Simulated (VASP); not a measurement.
# Sr7Cd8Pt8 (a cell with a defect) in VASP: single point with PBE

Aim: the single point of Sr7Cd8Pt8 (a cell with a defect) with PBE.

All numbers are computed with VASP 6.6.1; they aren't measurements. Logs are shortened: lines on timing, memory, paths and dates and some standing lists are left out, and cuts for length are marked.

### Step 1. The cell of the first run

The cell holds a defect, 23 atoms: a = 7.669 Å, b = 9.066 Å, c = 8.745 Å, α = 90.00°, β = 90.00°, γ = 90.00°.

### Step 2. Single point, PBE

INCAR

```
PREC = Accurate
ENCUT = 400
EDIFF = 1E-6
ISMEAR = -1
SIGMA = 0.05
LREAL = False
LASPH = True
NELM = 120
ALGO = Normal
ISIF = 2
LWAVE = False
LCHARG = False
GGA = PE
NBANDS = 140
GGA_COMPAT = False
```

KPOINTS

```
regular mesh
0
Gamma
  2 2 2
```

POSCAR

```
Sr7Cd8Pt8
1.0
    7.6687860000      0.0000000000      0.0000000000
    0.0000000000      9.0659080000      0.0000000000
    0.0000000000      0.0000000000      8.7454810000
Pt Cd Sr
8 8 7
Direct
    0.2878557310      0.1358440875      0.3531779441
    0.2286125861      0.3802292059      0.8863909258
    0.7739440115      0.1251583405      0.1351056620
    0.7190084584      0.3814520289      0.6188646456
    0.2716217404      0.6258820407      0.3848994698
    0.2326738548      0.8687380238      0.8713342354
    0.7753919590      0.6213700823      0.1163227043
    0.7162042336      0.8632001340      0.6430802377
    0.1394900053      0.1165425460      0.0540118948
    0.3381565218      0.3678589061      0.5682174600
    0.6362079995      0.1319750873      0.4404765158
    0.8580094685      0.3545504764      0.9222555054
    0.1449104200      0.6402309620      0.0788831398
    0.3638772812      0.8723071092      0.5660716660
    0.6586335829      0.6310765563      0.4314401918
    0.8653093201      0.8866349625      0.9384878888
   -0.0121291688     -0.0604150186      0.4097893529
    0.4749743962      0.3826851100      0.1793999667
    0.5235822202      0.1248743093      0.8184468070
    0.9745593370      0.3764912461      0.3178029888
    0.0253596854      0.6188280313      0.6900172786
    0.4785374113      0.8743960340      0.1790850612
    0.5277483294      0.6164042256      0.8198473017
```

Potentials or basis: VASP PAW PBE potentials, release 64 (Pt, Cd, Sr_sv).

Launch:

```sh
$ cat potpaw_PBE.64/Pt/POTCAR potpaw_PBE.64/Cd/POTCAR potpaw_PBE.64/Sr_sv/POTCAR > POTCAR
$ mpirun -np 1 vasp_std > vasp.out
```

OUTCAR:

```text
PREC = Accurate
   ENCUT = 400
   EDIFF = 1E-6
   ISMEAR = -1
   LREAL = False
   LASPH = True
   NELM = 120
   ISIF = 2
   GGA = PE

 ion  position               nearest neighbor table
   1  0.288  0.136  0.353-  11 2.78  10 2.85   9 2.86  17 2.95  18 3.06  14 3.08  22 3.17  20 3.26

   2  0.229  0.380  0.886-  12 2.87   9 2.89  10 2.91  13 2.97  21 3.17  18 3.18  23 3.19  19 3.29
                            20 4.25
   3  0.774  0.125  0.135-  16 2.85  12 2.86  11 2.87   9 2.89  20 3.18  22 3.23  18 3.30  17 3.36
                            19 3.37
   4  0.719  0.381  0.619-  11 2.82  15 2.83  12 2.87  10 2.96  23 3.13  21 3.25  19 3.27  20 3.28
                            18 4.27
   5  0.272  0.626  0.385-  14 2.83  13 2.85  10 2.88  15 3.00  18 3.24  20 3.26  21 3.27  22 3.29
                            17 3.59  23 4.28
   6  0.233  0.869  0.871-  13 2.84   9 2.85  14 2.85  16 2.88  21 3.19  23 3.25  19 3.25  22 3.29
[... 5 lines left out ...]
   9  0.139  0.117  0.054-   6 2.85   1 2.86   2 2.89   3 2.89  16 3.13  12 3.26  20 3.53  22 3.57
                            19 3.60  17 3.69  18 3.69
  10  0.338  0.368  0.568-   1 2.85   5 2.88   2 2.91   4 2.96  11 3.32  19 3.42  23 3.47  21 3.47
                            20 3.55  18 3.56  15 3.63
  11  0.636  0.132  0.440-   1 2.78   4 2.82   3 2.87   8 3.07  17 3.22  10 3.32  14 3.33  19 3.42
                            18 3.45  22 3.48  20 3.58
  12  0.858  0.355  0.922-   3 2.86   2 2.87   4 2.87   7 3.02   9 3.26  21 3.39  19 3.43  20 3.58
                            23 3.59  13 3.66  18 3.71
  13  0.145  0.640  0.079-   6 2.84   5 2.85   7 2.86   2 2.97  16 3.33  20 3.43  22 3.44  21 3.53
                            18 3.55  12 3.66  23 3.71  17 4.15
  14  0.364  0.872  0.566-   8 2.79   5 2.83   6 2.85   1 3.08  17 3.25  11 3.33  15 3.36  19 3.41
                            23 3.45  22 3.50  21 3.63
  15  0.659  0.631  0.431-   4 2.83   8 2.84   7 2.90   5 3.00  14 3.36  22 3.41  18 3.45  20 3.49
                            23 3.54  21 3.61  10 3.63  17 3.77
  16  0.865  0.887  0.938-   8 2.83   3 2.85   6 2.88   7 2.95   9 3.13  13 3.33  21 3.48  19 3.55
                            22 3.64  23 3.71  17 4.25
  17  0.988  0.940  0.410-   1 2.95   8 3.00  11 3.22  14 3.25   3 3.36   5 3.59   9 3.69  15 3.77
                            21 3.81  20 4.04  13 4.15   7 4.19  16 4.25  22 4.31  22 4.44
  18  0.475  0.383  0.179-   1 3.06   2 3.18   7 3.21   5 3.24   3 3.30  11 3.45  15 3.45  13 3.55
                            10 3.56   9 3.69  12 3.71  23 3.81  19 3.95  20 4.02  20 4.02   4 4.27
  19  0.524  0.125  0.818-   8 3.19   6 3.25   4 3.27   2 3.29   3 3.37  14 3.41  10 3.42  11 3.42
                            12 3.43  16 3.55   9 3.60  22 3.90  18 3.95  23 4.46  23 4.61
  20  0.975  0.376  0.318-   3 3.18   7 3.22   1 3.26   5 3.26   4 3.28  13 3.43  15 3.49   9 3.53
                            10 3.55  11 3.58  12 3.58  21 3.95  18 4.02  18 4.02  17 4.04   2 4.25
  21  0.025  0.619  0.690-   2 3.17   6 3.19   4 3.25   5 3.27   8 3.27  12 3.39  10 3.47  16 3.48
                            13 3.53  15 3.61  14 3.63  17 3.81  20 3.95  23 3.98  23 4.02   7 4.19
  22  0.479  0.874  0.179-   1 3.17   3 3.23   7 3.28   6 3.29   5 3.29  15 3.41  13 3.44  11 3.48
                            14 3.50   9 3.57  16 3.64  19 3.90  23 3.93  17 4.31  17 4.44  18 4.46
  23  0.528  0.616  0.820-   8 3.08   4 3.13   2 3.19   7 3.21   6 3.25  14 3.45  10 3.47  15 3.54
                            12 3.59  16 3.71  13 3.71  18 3.81  22 3.93  21 3.98  21 4.02   5 4.28

  LATTYP: Found a simple orthorhombic cell.
 ALAT       =     7.6687860000
 B/A-ratio  =     1.1403996669
 C/A-ratio  =     1.1821829426

  Lattice vectors:

 A1 = (  -7.6687860000,   0.0000000000,   0.0000000000)
 A2 = (   0.0000000000,   0.0000000000,   8.7454810000)
 A3 = (   0.0000000000,   9.0659080000,   0.0000000000)

Analysis of symmetry for initial positions (statically):
=====================================================================
 Subroutine PRICEL returns:
 Original cell was already a primitive cell.

 Routine SETGRP: Setting up the symmetry group for a
 simple orthorhombic supercell.

 Subroutine GETGRP returns: Found  1 space group operations
 (whereof  1 operations were pure point group operations)
 out of a pool of  8 trial point group operations.

The static configuration has the point symmetry C_1 .

Analysis of symmetry for dynamics (positions and initial velocities):
=====================================================================
 Subroutine PRICEL returns:
 Original cell was already a primitive cell.

 Routine SETGRP: Setting up the symmetry group for a
 simple orthorhombic supercell.

 Subroutine GETGRP returns: Found  1 space group operations
 (whereof  1 operations were pure point group operations)
 out of a pool of  8 trial point group operations.

The dynamic configuration has the point symmetry C_1 .

 Subroutine INISYM returns: Found  1 space group operations
 (whereof  1 operations are pure point group operations),
 and found     1 'primitive' translations

----------------------------------------------------------------------------------------

                                     Primitive cell

  volume of cell :     608.0253

  direct lattice vectors                    reciprocal lattice vectors
     7.668786000  0.000000000  0.000000000     0.130398736  0.000000000  0.000000000
     0.000000000  9.065908000  0.000000000     0.000000000  0.110303347  0.000000000
     0.000000000  0.000000000  8.745481000     0.000000000  0.000000000  0.114344768

  length of vectors
     7.668786000  9.065908000  8.745481000     0.130398736  0.110303347  0.114344768

  position of ions in fractional coordinates (direct lattice)
     0.287855731  0.135844087  0.353177944
     0.228612586  0.380229206  0.886390926
     0.773944011  0.125158341  0.135105662
     0.719008458  0.381452029  0.618864646
     0.271621740  0.625882041  0.384899470
     0.232673855  0.868738024  0.871334235
[... 15 lines left out ...]
     0.478537411  0.874396034  0.179085061
     0.527748329  0.616404226  0.819847302

  ion indices of the primitive-cell ions
   primitive index   ion index
                 1           1
                 2           2
                 3           3
                 4           4
                 5           5
                 6           6
[... 15 lines left out ...]
                22          22
                23          23

----------------------------------------------------------------------------------------

 KPOINTS: regular mesh

Automatic generation of k-mesh.
 Grid dimensions read from file:
 generate k-points for:    2    2    2

 Generating k-lattice:

  Cartesian coordinates                     Fractional coordinates (reciprocal lattice)
     0.065199368  0.000000000  0.000000000     0.500000000  0.000000000  0.000000000
     0.000000000  0.055151674  0.000000000     0.000000000  0.500000000  0.000000000
     0.000000000  0.000000000  0.057172384     0.000000000  0.000000000  0.500000000

  Length of vectors
     0.065199368  0.055151674  0.057172384

  Shift w.r.t. Gamma in fractional coordinates (k-lattice)
     0.000000000  0.000000000  0.000000000

 Subroutine IBZKPT returns following result:
 ===========================================

 Found      8 irreducible k-points:

 Following reciprocal coordinates:
            Coordinates               Weight
  0.000000  0.000000  0.000000      1.000000
  0.500000  0.000000  0.000000      1.000000
  0.000000  0.500000  0.000000      1.000000
  0.500000  0.500000  0.000000      1.000000
  0.000000  0.000000  0.500000      1.000000
  0.500000  0.000000  0.500000      1.000000
  0.000000  0.500000  0.500000      1.000000
  0.500000  0.500000  0.500000      1.000000
   k-points           NKPTS =      8   k-points in BZ     NKDIM =      8   number of bands    NBANDS=    140
   number of dos      NEDOS =    301   number of ions     NIONS =     23
   total plane-waves  NPLWV = 180000
   dimension x,y,z NGX =    50 NGY =   60 NGZ =   60
   dimension x,y,z NGXF=   100 NGYF=  120 NGZF=  120
   ions per type =               8   8   7
   NGX,Y,Z   is equivalent  to a cutoff of  10.84, 11.00, 11.41 a.u.
   NGXF,Y,Z  is equivalent  to a cutoff of  21.68, 22.00, 22.81 a.u.
 SYSTEM =  unknown system
   PREC   = accura    normal or accurate (medium, high low for compatibility)
   ISTART =      0    job   : 0-new  1-cont  2-samecut
   ICHARG =      2    charge: 1-file 2-atom 10-const
   ISPIN  =      1    spin polarized calculation?
   LNONCOLLINEAR =      F non collinear calculations
   LSORBIT =      F    spin-orbit coupling
   LASPH  =      T    aspherical Exc in radial PAW
   ENCUT  =  400.0 eV  29.40 Ry    5.42 a.u.  12.51 14.78 14.26*2*pi/ulx,y,z
   NELM   =    120;   NELMIN=  2; NELMDL= -5     # of ELM steps
   EDIFF  = 0.1E-05   stopping-criterion for ELM
   LREAL  =      F    real-space projection
   EDIFFG = 0.1E-04   stopping-criterion for IOM
   NSW    =      0    number of steps for IOM
   IBRION =     -1    ionic relax: 0-MD 1-quasi-New 2-CG
   NFREE  =      0    steps in history (QN), initial steepest desc. (CG)
   ISIF   =      2    stress and relaxation
   ISYM   =      2    0-nonsym 1-usesym 2-fastsym
   POTIM  = 0.5000    time-step for ionic-motion
   TEBEG  =    0.0;   TEEND  =   0.0 temperature during run
   PSTRESS=    0.0 pullay stress
   NELECT =     246.0000    total number of electrons
   NUPDOWN=      -1.0000    fix difference up-down
   EMIN   =  10.00;   EMAX   =-10.00  energy-range for DOS
   EFERMI =   0.00;   METHOD = LEGACY
   ISMEAR =    -1;   SIGMA  =   0.05  broadening in eV -4-tet -1-fermi 0-gaus
   EFERMI_NEDOS =   21; number of points for ismear=-14 and -15
   IALGO  =     38    algorithm
   IMIX   =      4    mixing-type and parameters
     AMIX     =   0.40;   BMIX     =  1.00
     AMIX_MAG =   1.60;   BMIX_MAG =  1.00
  volume/ion in A,a.u.               =      26.44       178.40
  Fermi-wavevector in a.u.,A,eV,Ry     =   1.210819  2.288117 19.947274  1.466083
  Thomas-Fermi vector in A             =   2.346354
   LORBIT       =      0    0 simple, 1 ext, 2 COOP (PROOUT), +10 PAW based schemes
   GGA     = PE    functional components
   LHFCALC =     F    Hartree Fock is set to
   AEXX    =    0.0000 exact exchange contribution
   IVDW    =     0    specifies the selected vdW correction
   LEPSILON=     F    determine dielectric tensor
   LRPA    =     F    only Hartree local field effects (RPA)
 non-spin polarized calculation
  energy-cutoff  :      400.00
  volume of cell :      608.03
 maximum number of plane-waves:     11084
   NGX = 25   NGY = 29   NGZ = 29

 number of electron     246.0000016 magnetization

 Free energy of the ion-electron system (eV)
  ---------------------------------------------------
  ext. energy  EPLUGINS =         0.00000000
  ---------------------------------------------------
  free energy    TOTEN  =       -79.06611324 eV

  energy without entropy =      -78.96579024  energy(sigma->0) =      -79.01595174

 E-fermi :   3.5049     XC(G=0):  -9.9123

 val. band max:        3.4911919794   @ k =   0.0000   0.0000   0.5000
 cond. band min:       3.5307836618   @ k =   0.5000   0.5000   0.0000
 fundamental gap:      0.0395916824
 Fermi energy:         3.5049172579

 k-point     1 :       0.0000    0.0000    0.0000
  band No.  band energies     occupation
      1     -31.9875      2.00000
      2     -31.8686      2.00000
      3     -31.7910      2.00000
      4     -31.7810      2.00000
      5     -31.7681      2.00000
      6     -31.6437      2.00000
[... 1093 lines left out ...]
    134       5.0617      0.00000
    135       5.1716      0.00000
 [bands above 135 left out]

------------------------ aborting loop because EDIFF is reached ----------------------------------------

  FORCE on cell =-STRESS in cart. coord.  units (eV):
  Direction    XX          YY          ZZ          XY          YZ          ZX
  --------------------------------------------------------------------------------------
  -------------------------------------------------------------------------------------
  Total       -3.5275000     -3.4064007    -10.7378329      0.5955714     -0.7637950      0.2795832
  in kB       -9.2951410     -8.9760380    -28.2947327      1.5693606     -2.0126386      0.7367160
  external PRESSURE =     -15.5219706 kB  Pullay stress =       0.0000000 kB

 VOLUME and BASIS-vectors are now :
 -----------------------------------------------------------------------------
  energy-cutoff  :      400.00
  volume of cell :      608.03
      direct lattice vectors                 reciprocal lattice vectors
     7.668786000  0.000000000  0.000000000     0.130398736  0.000000000  0.000000000
     0.000000000  9.065908000  0.000000000     0.000000000  0.110303347  0.000000000
     0.000000000  0.000000000  8.745481000     0.000000000  0.000000000  0.114344768

 POSITION                                       TOTAL-FORCE (eV/Angst)
 -----------------------------------------------------------------------------------
      2.20750      1.23155      3.08871        -0.006987     -0.017396      0.047885
      1.75318      3.44712      7.75192         0.018939      0.020374      0.018860
      5.93521      1.13467      1.18156        -0.006025     -0.004345      0.030246
      5.51392      3.45821      5.41227        -0.013281      0.031827      0.038831
      2.08301      5.67419      3.36613        -0.033308      0.041617      0.027733
      1.78433      7.87590      7.62024         0.041764      0.001806      0.048360
[... 15 lines left out ...]
      3.66980      7.92719      1.56619         0.008610      0.008263      0.005835
      4.04719      5.58826      7.16996         0.001667      0.031311      0.008422
 -----------------------------------------------------------------------------------
    total drift:                               -0.002270      0.002057     -0.002571

  FREE ENERGIE OF THE ION-ELECTRON SYSTEM (eV)
  ---------------------------------------------------
  free  energy   TOTEN  =       -79.0661132377 eV

  energy  without entropy=      -78.9657902362  energy(sigma->0) =      -79.01595174
```

Run time: 17 min. Hardware: 1 thread of Intel Xeon Platinum 8259CL at 2.50GHz (Skylake/Cascade Lake), shared host; peak memory 0.61 GiB.

Results:

```
Free energy            : -79.0661 eV
Pressure               : -1.6 GPa
Largest force          : 0.657 eV/Å
Band gap on the k mesh : zero (bands 123 and 124 overlap by 0.64 eV)
```

Forces on the atoms (eV/Å):
```
Pt  -0.007 -0.017  0.048
Pt   0.019  0.020  0.019
Pt  -0.006 -0.004  0.030
Pt  -0.013  0.032  0.039
Pt  -0.033  0.042  0.028
Pt   0.042  0.002  0.048
Pt  -0.002  0.030  0.040
Pt   0.027  0.054 -0.025
Cd   0.030  0.041  0.003
Cd  -0.011  0.018  0.031
Cd   0.045 -0.005  0.050
Cd   0.003  0.017  0.013
Cd   0.011 -0.022  0.028
Cd  -0.043  0.073  0.034
Cd  -0.011  0.011  0.006
Cd  -0.006  0.014 -0.006
Sr  -0.065 -0.375 -0.536
Sr   0.011  0.003  0.029
Sr   0.000  0.022  0.020
Sr   0.000 -0.020  0.063
Sr  -0.001  0.026  0.025
Sr   0.009  0.008  0.006
Sr   0.002  0.031  0.008
```

Stress tensor (GPa, compression positive):
```
-0.93  0.16  0.07
 0.16 -0.90 -0.20
 0.07 -0.20 -2.83
```

Caveat: the k points lie up to 0.41 Å⁻¹ apart, too coarse for converged energies and pressures of a metal; spin-orbit coupling is left out, which moves the levels of the heavy elements.

The gap in the log of VASP goes by the Fermi energy; the results here count the filled bands.